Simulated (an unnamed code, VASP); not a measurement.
**NiI2: VASP beside the unnamed code**

One calculation is typed for both programs; each brings its own data sets and cutoff. How far apart do they land?

Method: plane waves, with VASP 6.6.1 beside it; single point at PBE, DFT+U, in the unnamed code.

The database entry behind the starting cell differs from later determinations by our own check (an axis about 0.9 % short against later determinations), so it need not match the best structure at ambient conditions.

### Step 1. The structure

The structure is trigonal, space group R-3m (No. 166). Conventional cell: a = 3.892 Å, b = 3.892 Å, c = 19.634 Å, α = 90.00°, β = 90.00°, γ = 120.00°. Nearest to Ni lie 6 I at 2.78 Å. Nearest to I lie 3 Ni at 2.78 Å. Farther neighbours and most contacts between anions are not listed.

As a file:

```xyz
3
Lattice="1.9460 1.1235 6.5447 -1.9460 1.1235 6.5447 0.0000 -2.2470 6.5447" Properties=species:S:1:pos:R:3 pbc="T T T"
Ni    0.0000    0.0000    0.0000
I     0.0000    0.0000    4.9085
I     0.0000    0.0000   14.7255
```

### Step 2. VASP: single point, PBE, DFT+U

With cell and atoms fixed, the geometry can't cause a difference; cores, projectors, grids and the points listed under the comparison can.

Lines of VASP's logs that name or quote its potential files are left out.

The input, INCAR:

```
SYSTEM = NiI2
PREC = Accurate
ENCUT = 350
EDIFF = 1E-06
NELM = 150
ISMEAR = -1
SIGMA = 0.1
LREAL = .FALSE.
ALGO = Normal
GGA = PE
NBANDS = 18
ISPIN = 2
MAGMOM = 2 0 0
LDAU = .TRUE.
LDAUTYPE = 2
LDAUL = 2 -1
LDAUU = 6 0
LDAUJ = 0 0
LDAUPRINT = 1
LASPH = .TRUE.
LMAXMIX = 4
LORBIT = 11
LWAVE = .FALSE.
LCHARG = .TRUE.
KPAR = 4
AMIX = 0.2
BMIX = 1E-04
AMIX_MAG = 0.8
BMIX_MAG = 1E-04
```

The input, POSCAR:

```
NiI2
1.0
    1.9460000000      1.1235236238      6.5446666667
   -1.9460000000      1.1235236238      6.5446666667
    0.0000000000     -2.2470472477      6.5446666667
Ni I
1 2
Direct
    0.0000000000      0.0000000000      0.0000000000
    0.2500000000      0.2500000000      0.2500000000
    0.7500000000      0.7500000000      0.7500000000
```

The input, KPOINTS:

```
Automatic mesh
0
Gamma
10 10 10
0 0 0
```

Potentials, in the order of the species: Ni and I (PBE family, release 64).

Launch:

```sh
$ mpirun -np 4 vasp_std
```

Numbers of over 12 decimals in the logs are rounded to 6 here.

The program printed:

```text
[banner, memory and clock lines left out]
running    4 mpi-ranks, on    1 nodes
 distrk:  each k-point on    1 cores,    4 groups
 distr:  one band on    1 cores,    1 groups

 POSCAR found type information on POSCAR NiI
 POSCAR found :  2 types and       3 ions
 LDA part: xc-table for (Slater+PW92), standard interpolation
 POSCAR, INCAR and KPOINTS ok, starting setup
 FFT: planning ... GRIDC
 FFT: planning ... GRID_SOFT
 FFT: planning ... GRID
 WAVECAR not read
 entering main loop
       N       E                     dE             d eps       ncg     rms          rms(c)
DAV:   1     0.122978033774E+03    0.12298E+03   -0.79829E+03  8376   0.879E+02
DAV:   2     0.408504985535E+01   -0.11889E+03   -0.11501E+03  9350   0.208E+02
DAV:   3    -0.493689711924E+01   -0.90219E+01   -0.89065E+01 10294   0.673E+01
DAV:   4    -0.512778641675E+01   -0.19089E+00   -0.19082E+00 11948   0.982E+00
DAV:   5    -0.512948067831E+01   -0.16943E-02   -0.16942E-02 10290   0.819E-01    0.949E+00
DAV:   6    -0.583238622719E+01   -0.70291E+00   -0.40761E+00  9148   0.390E+01    0.779E+00
DAV:   7    -0.610788754528E+01   -0.27550E+00   -0.46726E-01 10550   0.769E+00    0.564E+00
DAV:   8    -0.637303841719E+01   -0.26515E+00   -0.30574E-01 10696   0.121E+01    0.405E+00
DAV:   9    -0.655228043491E+01   -0.17924E+00   -0.44597E-01  9920   0.178E+01    0.194E+00
DAV:  10    -0.658499995181E+01   -0.32720E-01   -0.17770E-01  9104   0.495E+00    0.933E-01
DAV:  11    -0.657841353298E+01    0.65864E-02   -0.42450E-02  9534   0.404E+00    0.374E-01
DAV:  12    -0.658090578119E+01   -0.24922E-02   -0.73887E-03 10044   0.110E+00    0.202E-01
DAV:  13    -0.658146535116E+01   -0.55957E-03   -0.64032E-04 11198   0.236E-01    0.132E-01
DAV:  14    -0.658184574725E+01   -0.38040E-03   -0.52956E-04 10114   0.541E-01    0.585E-02
DAV:  15    -0.658196604803E+01   -0.12030E-03   -0.20579E-04 11110   0.183E-01    0.298E-02
DAV:  16    -0.658199044101E+01   -0.24393E-04   -0.28275E-05 11692   0.618E-02    0.242E-02
DAV:  17    -0.658202071645E+01   -0.30275E-04   -0.32102E-05 11108   0.146E-01    0.173E-02
DAV:  18    -0.658204358154E+01   -0.22865E-04   -0.40301E-05 11754   0.134E-01    0.116E-02
DAV:  19    -0.658204875520E+01   -0.51737E-05   -0.95892E-06 10172   0.301E-02    0.680E-03
DAV:  20    -0.658205027177E+01   -0.15166E-05   -0.14807E-06  5514   0.253E-02    0.268E-03
DAV:  21    -0.658205062041E+01   -0.34863E-06   -0.11986E-06  6008   0.120E-02
   1 F= -.65820506E+01 E0= -.65818783E+01  d E =-.344660E-03  mag=     1.9997
```

Hardware: 4 MPI ranks of AMD EPYC 7R43 (Zen 3), shared host.

OUTCAR, selected parts (step 2):

```text
ion  position               nearest neighbor table
   1  0.000  0.000  0.000-   3 2.78   2 2.78   3 2.78   3 2.78   2 2.78   2 2.78
   2  0.250  0.250  0.250-   1 2.78   1 2.78   1 2.78
   3  0.750  0.750  0.750-   1 2.78   1 2.78   1 2.78

  LATTYP: Found a trigonal (rhomboedric) cell.
 ALAT       =     6.9196736275
 COS(alpha) =     0.8418225954

 Subroutine GETGRP returns: Found 12 space group operations
 (whereof 12 operations were pure point group operations)

The static configuration has the point symmetry D_3d.

 Found    116 irreducible k-points:

   k-points           NKPTS =    116   k-points in BZ     NKDIM =    116   number of bands    NBANDS=     18

   dimension x,y,z NGX =    42 NGY =   42 NGZ =   42
   dimension x,y,z NGXF=    84 NGYF=   84 NGZF=   84

   ENCUT  =  350.0 eV  25.72 Ry    5.07 a.u.  10.56 10.56 10.56*2*pi/ulx,y,z

   NELECT =      24.0000    total number of electrons

 k-points in reciprocal lattice and weights: Automatic mesh
   0.00000000  0.00000000  0.00000000       0.001
   0.10000000 -0.00000000 -0.00000000       0.006
   0.20000000 -0.00000000 -0.00000000       0.006
   0.30000000 -0.00000000 -0.00000000       0.006
   0.40000000 -0.00000000 -0.00000000       0.006
   0.50000000 -0.00000000 -0.00000000       0.003
   0.10000000  0.10000000 -0.00000000       0.006
   0.20000000  0.10000000 -0.00000000       0.012
   0.30000000  0.10000000 -0.00000000       0.012
[...]
0.30000000  0.30000000  0.20000000       0.006
[...]
atom =   1  type =  1  l = 2

 onsite density matrix

spin component  1

  0.9746  0.0000 -0.0000  0.0124  0.0000
  0.0000  0.9852 -0.0000 -0.0000  0.0124
 -0.0000 -0.0000  0.9666  0.0000 -0.0000
  0.0124 -0.0000  0.0000  0.9852 -0.0000
  0.0000  0.0124 -0.0000 -0.0000  0.9746

spin component  2

  0.7244  0.0000 -0.0000 -0.3498  0.0000
  0.0000  0.4486 -0.0000 -0.0000 -0.3498
 -0.0000 -0.0000  0.9627  0.0000 -0.0000
 -0.3498 -0.0000  0.0000  0.4486  0.0000
  0.0000 -0.3498 -0.0000  0.0000  0.7244

 occupancies and eigenvectors

  o =  0.2105  v =  0.0000  0.0000  0.0000  0.0000  0.0000  0.0000  0.8267  0.0000 -0.0000  0.5627      0.0000  0.0000  0.0000  0.0000  0.0000  0.0000  0.0000  0.0000  0.0000  0.0000
  o =  0.2105  v =  0.0000  0.0000  0.0000  0.0000  0.0000 -0.5627  0.0000 -0.0000 -0.8267  0.0000      0.0000  0.0000  0.0000  0.0000  0.0000  0.0000  0.0000  0.0000  0.0000  0.0000
  o =  0.9625  v =  0.0000  0.0000  0.0000  0.0000  0.0000  0.0000 -0.5627  0.0000 -0.0000  0.8267      0.0000  0.0000  0.0000  0.0000  0.0000  0.0000  0.0000  0.0000  0.0000  0.0000
  o =  0.9625  v =  0.0000  0.0000  0.0000  0.0000  0.0000 -0.8267  0.0000  0.0000  0.5627 -0.0000      0.0000  0.0000  0.0000  0.0000  0.0000  0.0000  0.0000  0.0000  0.0000  0.0000
  o =  0.9627  v =  0.0000  0.0000  0.0000  0.0000  0.0000  0.0000 -0.0000 -1.0000  0.0000  0.0000      0.0000  0.0000  0.0000  0.0000  0.0000  0.0000  0.0000  0.0000  0.0000  0.0000
  o =  0.9664  v =  0.0000  0.5509 -0.0000  0.0000 -0.8346  0.0000  0.0000  0.0000  0.0000  0.0000      0.0000  0.0000  0.0000  0.0000  0.0000  0.0000  0.0000  0.0000  0.0000  0.0000
  o =  0.9664  v = -0.8346  0.0000 -0.0000  0.5509  0.0000  0.0000  0.0000  0.0000  0.0000  0.0000      0.0000  0.0000  0.0000  0.0000  0.0000  0.0000  0.0000  0.0000  0.0000  0.0000
  o =  0.9666  v =  0.0000  0.0000  1.0000  0.0000 -0.0000  0.0000  0.0000  0.0000  0.0000  0.0000      0.0000  0.0000  0.0000  0.0000  0.0000  0.0000  0.0000  0.0000  0.0000  0.0000
  o =  0.9934  v =  0.0000 -0.8346  0.0000  0.0000 -0.5509  0.0000  0.0000  0.0000  0.0000  0.0000      0.0000  0.0000  0.0000  0.0000  0.0000  0.0000  0.0000  0.0000  0.0000  0.0000
  o =  0.9934  v = -0.5509  0.0000  0.0000 -0.8346 -0.0000  0.0000  0.0000  0.0000  0.0000  0.0000      0.0000  0.0000  0.0000  0.0000  0.0000  0.0000  0.0000  0.0000  0.0000  0.0000

 average (electrostatic) potential at core
       1 -87.3758       2 -90.6763       3 -90.6763

 E-fermi :   5.3539

 spin component 1
 k-point     1 :       0.0000    0.0000    0.0000
  band No.  band energies     occupation
    ...
      9       4.3678      0.99995
     10       4.5289      0.99974
     11       4.5289      0.99974
     12       4.5355      0.99972
     13       4.5355      0.99972
     14       8.4856      0.00000
     15       9.5609      0.00000
     16      11.3272      0.00000
     17      11.3272      0.00000
     18      12.8509      0.00000

 k-point     2 :       0.1000   -0.0000   -0.0000
  band No.  band energies     occupation
    ...
      9       3.8131      1.00000
     10       4.0911      1.00000
     11       4.2978      0.99997
     12       4.3902      0.99993
     13       4.5433      0.99970
     14       8.9655      0.00000
     15      10.0465      0.00000
     16      10.9344      0.00000
     17      11.5922      0.00000
     18      12.6645      0.00000

 k-point     3 :       0.2000   -0.0000   -0.0000
  band No.  band energies     occupation
    ...
      9       2.6408      1.00000
     10       3.0983      1.00000
     11       3.9159      1.00000
     12       4.2619      0.99998
     13       4.3874      0.99994
     14       9.1783      0.00000
     15      10.3784      0.00000
     16      11.5573      0.00000
     17      11.9961      0.00000
     18      12.1873      0.00000

 k-point     4 :       0.3000   -0.0000   -0.0000
  band No.  band energies     occupation
    ...
      9       1.6374      1.00000
     10       2.1662      1.00000
     11       3.5254      1.00000
     12       3.9780      1.00000
     13       4.1837      0.99999
     14       8.6398      0.00000
     15      10.4170      0.00000
     16      11.3866      0.00000
     17      12.1050      0.00000
     18      12.6089      0.00000

 k-point     5 :       0.4000   -0.0000   -0.0000
  band No.  band energies     occupation
    ...
      9       1.0299      1.00000
     10       2.0048      1.00000
     11       3.2425      1.00000
     12       3.4934      1.00000
     13       4.0278      1.00000
     14       8.2337      0.00000
     15       9.9224      0.00000
     16      11.2654      0.00000
     17      12.0507      0.00000
     18      12.7018      0.00000

 k-point     6 :       0.5000   -0.0000   -0.0000
  band No.  band energies     occupation
    ...
      9       0.7593      1.00000
     10       2.3327      1.00000
     11       3.0859      1.00000
     12       3.1398      1.00000
     13       3.9707      1.00000
     14       8.0940      0.00000
     15       9.6980      0.00000
     16      11.4483      0.00000
     17      11.6491      0.00000
     18      12.7023      0.00000

  Total        1.1375431      1.1375431      0.1207813     -0.0000000     -0.0000000      0.0000000
  in kB       21.2282713     21.2282713      2.2539618     -0.0000000     -0.0000000      0.0000000
  external PRESSURE =      14.9035015 kB  Pullay stress =       0.0000000 kB

  energy-cutoff  :      350.00
  volume of cell :       85.85
      direct lattice vectors                 reciprocal lattice vectors
     1.946000000  1.123523624  6.544666667     0.256937307  0.148342824  0.050932057
    -1.946000000  1.123523624  6.544666667    -0.256937307  0.148342824  0.050932057
     0.000000000 -2.247047248  6.544666667     0.000000000 -0.296685647  0.050932057

 POSITION                                       TOTAL-FORCE (eV/Angst)
 -----------------------------------------------------------------------------------
      0.00000      0.00000      0.00000         0.000000     -0.000000      0.000000
      0.00000     -0.00000      4.90850        -0.000000     -0.000000      0.485837
      0.00000     -0.00000     14.72550        -0.000000      0.000000     -0.485837
 -----------------------------------------------------------------------------------
    total drift:                                0.000000      0.000000     -0.000000

  FREE ENERGIE OF THE ION-ELECTRON SYSTEM (eV)
  ---------------------------------------------------
  free  energy   TOTEN  =        -6.5820506204 eV

  energy  without entropy=       -6.5817059608  energy(sigma->0) =       -6.58187829

 total charge
# of ion       s       p       d       tot
------------------------------------------
    1        0.340   0.310   8.175   8.826
    2        1.514   2.779   0.023   4.316
    3        1.514   2.779   0.023   4.316
--------------------------------------------------
tot          3.369   5.868   8.221  17.457

 magnetization (x)
# of ion       s       p       d       tot
------------------------------------------
    1        0.006   0.003   1.577   1.586
    2        0.009   0.133   0.001   0.143
    3        0.009   0.133   0.001   0.143
--------------------------------------------------
tot          0.024   0.269   1.578   1.871

[... 6 further parts left out ...]
```

The run ends at a pressure of 1.49 GPa, with forces up to 0.49 eV/Å.

(Part 1 of 2 ends here.)

[Lines on the potential files, build, host, timing and source positions are cut from VASP's logs without a mark.]

[Logs are printed without paths, hosts, clocks, repeated set-up lines and the standing remarks that a program may print on its own settings, such as how far it seeks lower states.]

[Hosts, paths, dates, database ids (printed as entryN), source tags and the programs' standing remarks are cut or masked in the printed files.]
